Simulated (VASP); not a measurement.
# C: free-energy difference between two settings

C, Fd-3m (no. 227), 8 atoms in the cell. PBE, thermodynamic integration between two settings; PAW potentials C (PBE set).

Temperature (K): 1500; Time per coupling point (ps): 0.1; Difference taken: PBE less PBEsol.

## Input

01/INCAR:
```
PREC = Normal
ENCUT = 450
EDIFF = 1e-05
LREAL = .FALSE.
ALGO = Fast
NELMIN = 4
NELM = 100
ISYM = 0
ISMEAR = 0
SIGMA = 0.05
LWAVE = .FALSE.
LCHARG = .FALSE.
IBRION = 0
ISIF = 2
TEBEG = 1500
POTIM = 3.0
RANDOM_SEED = 657517 0 0
MDALGO = 2
SMASS = 0
VCAIMAGES = 0.5
NCORE_IN_IMAGE1 = 2
NSW = 33
GGA = PE
```

02/INCAR:
```
PREC = Normal
ENCUT = 450
EDIFF = 1e-05
LREAL = .FALSE.
ALGO = Fast
NELMIN = 4
NELM = 100
ISYM = 0
ISMEAR = 0
SIGMA = 0.05
LWAVE = .FALSE.
LCHARG = .FALSE.
IBRION = 0
ISIF = 2
TEBEG = 1500
POTIM = 3.0
RANDOM_SEED = 657517 0 0
MDALGO = 2
SMASS = 0
VCAIMAGES = 0.5
NCORE_IN_IMAGE1 = 2
NSW = 33
GGA = PS
```

INCAR:
```
  PREC = Normal
  ENCUT = 450
  EDIFF = 1E-5
  LREAL = F
  ALGO = Fast
  NELMIN = 4
  NELM = 100
  ISYM = 0
  ISMEAR = 0
  SIGMA = 0.05
  LWAVE = F
  LCHARG = F
  IBRION = 0
  ISIF = 2
  TEBEG = 1500
  POTIM = 3.0
  RANDOM_SEED = 657517 0 0
  MDALGO = 2
  SMASS = 0
  VCAIMAGES = 0.5
  NCORE_IN_IMAGE1 = 2
  NSW = 33
```

01/KPOINTS:
```
k-points
0
Gamma
  3 3 3
```

02/KPOINTS:
```
k-points
0
Gamma
  3 3 3
```

KPOINTS:
```
k-points
0
Gamma
  3 3 3
```

01/POSCAR:
```
C
1.0
    3.5667400000      0.0000000000      0.0000000000
    0.0000000000      3.5667400000      0.0000000000
    0.0000000000      0.0000000000      3.5667400000
C
8
Direct
    0.2500000000      0.2500000000      0.2500000000
    0.5000000000      0.0000000000      0.5000000000
    0.2500000000      0.7500000000      0.7500000000
    0.5000000000      0.5000000000      0.0000000000
    0.7500000000      0.2500000000      0.7500000000
    0.0000000000      0.0000000000      0.0000000000
    0.7500000000      0.7500000000      0.2500000000
    0.0000000000      0.5000000000      0.5000000000
```

02/POSCAR:
```
C
1.0
    3.5667400000      0.0000000000      0.0000000000
    0.0000000000      3.5667400000      0.0000000000
    0.0000000000      0.0000000000      3.5667400000
C
8
Direct
    0.2500000000      0.2500000000      0.2500000000
    0.5000000000      0.0000000000      0.5000000000
    0.2500000000      0.7500000000      0.7500000000
    0.5000000000      0.5000000000      0.0000000000
    0.7500000000      0.2500000000      0.7500000000
    0.0000000000      0.0000000000      0.0000000000
    0.7500000000      0.7500000000      0.2500000000
    0.0000000000      0.5000000000      0.5000000000
```

Commands:
```
cat potpaw_PBE.64/C/POTCAR > POTCAR
mpirun -np 4 vasp_std > vasp.out
```

## Result

- Free-energy difference (meV/atom): 533.0
- Standard error (meV/atom): 0.4
- Energy difference of the perfect cell (meV/atom): 531.3
- Thermal part (meV/atom): 1.7

Integrand over the coupling parameter:

| Lambda | Weight | Integrand (meV/atom) | Standard error |
|---|---|---|---|
| 0.5000 | 1.0000 | 532.99 | 0.42 |

Limits: the two settings differ by a nearly constant energy here, so this case hardly tests the sampling; 0.1 ps from ideal sites is hardly an equilibrated average.

VASP 6.6.1 took 28 s on 4 cores (Intel Xeon 6975P-C (Granite Rapids)), a shared host.
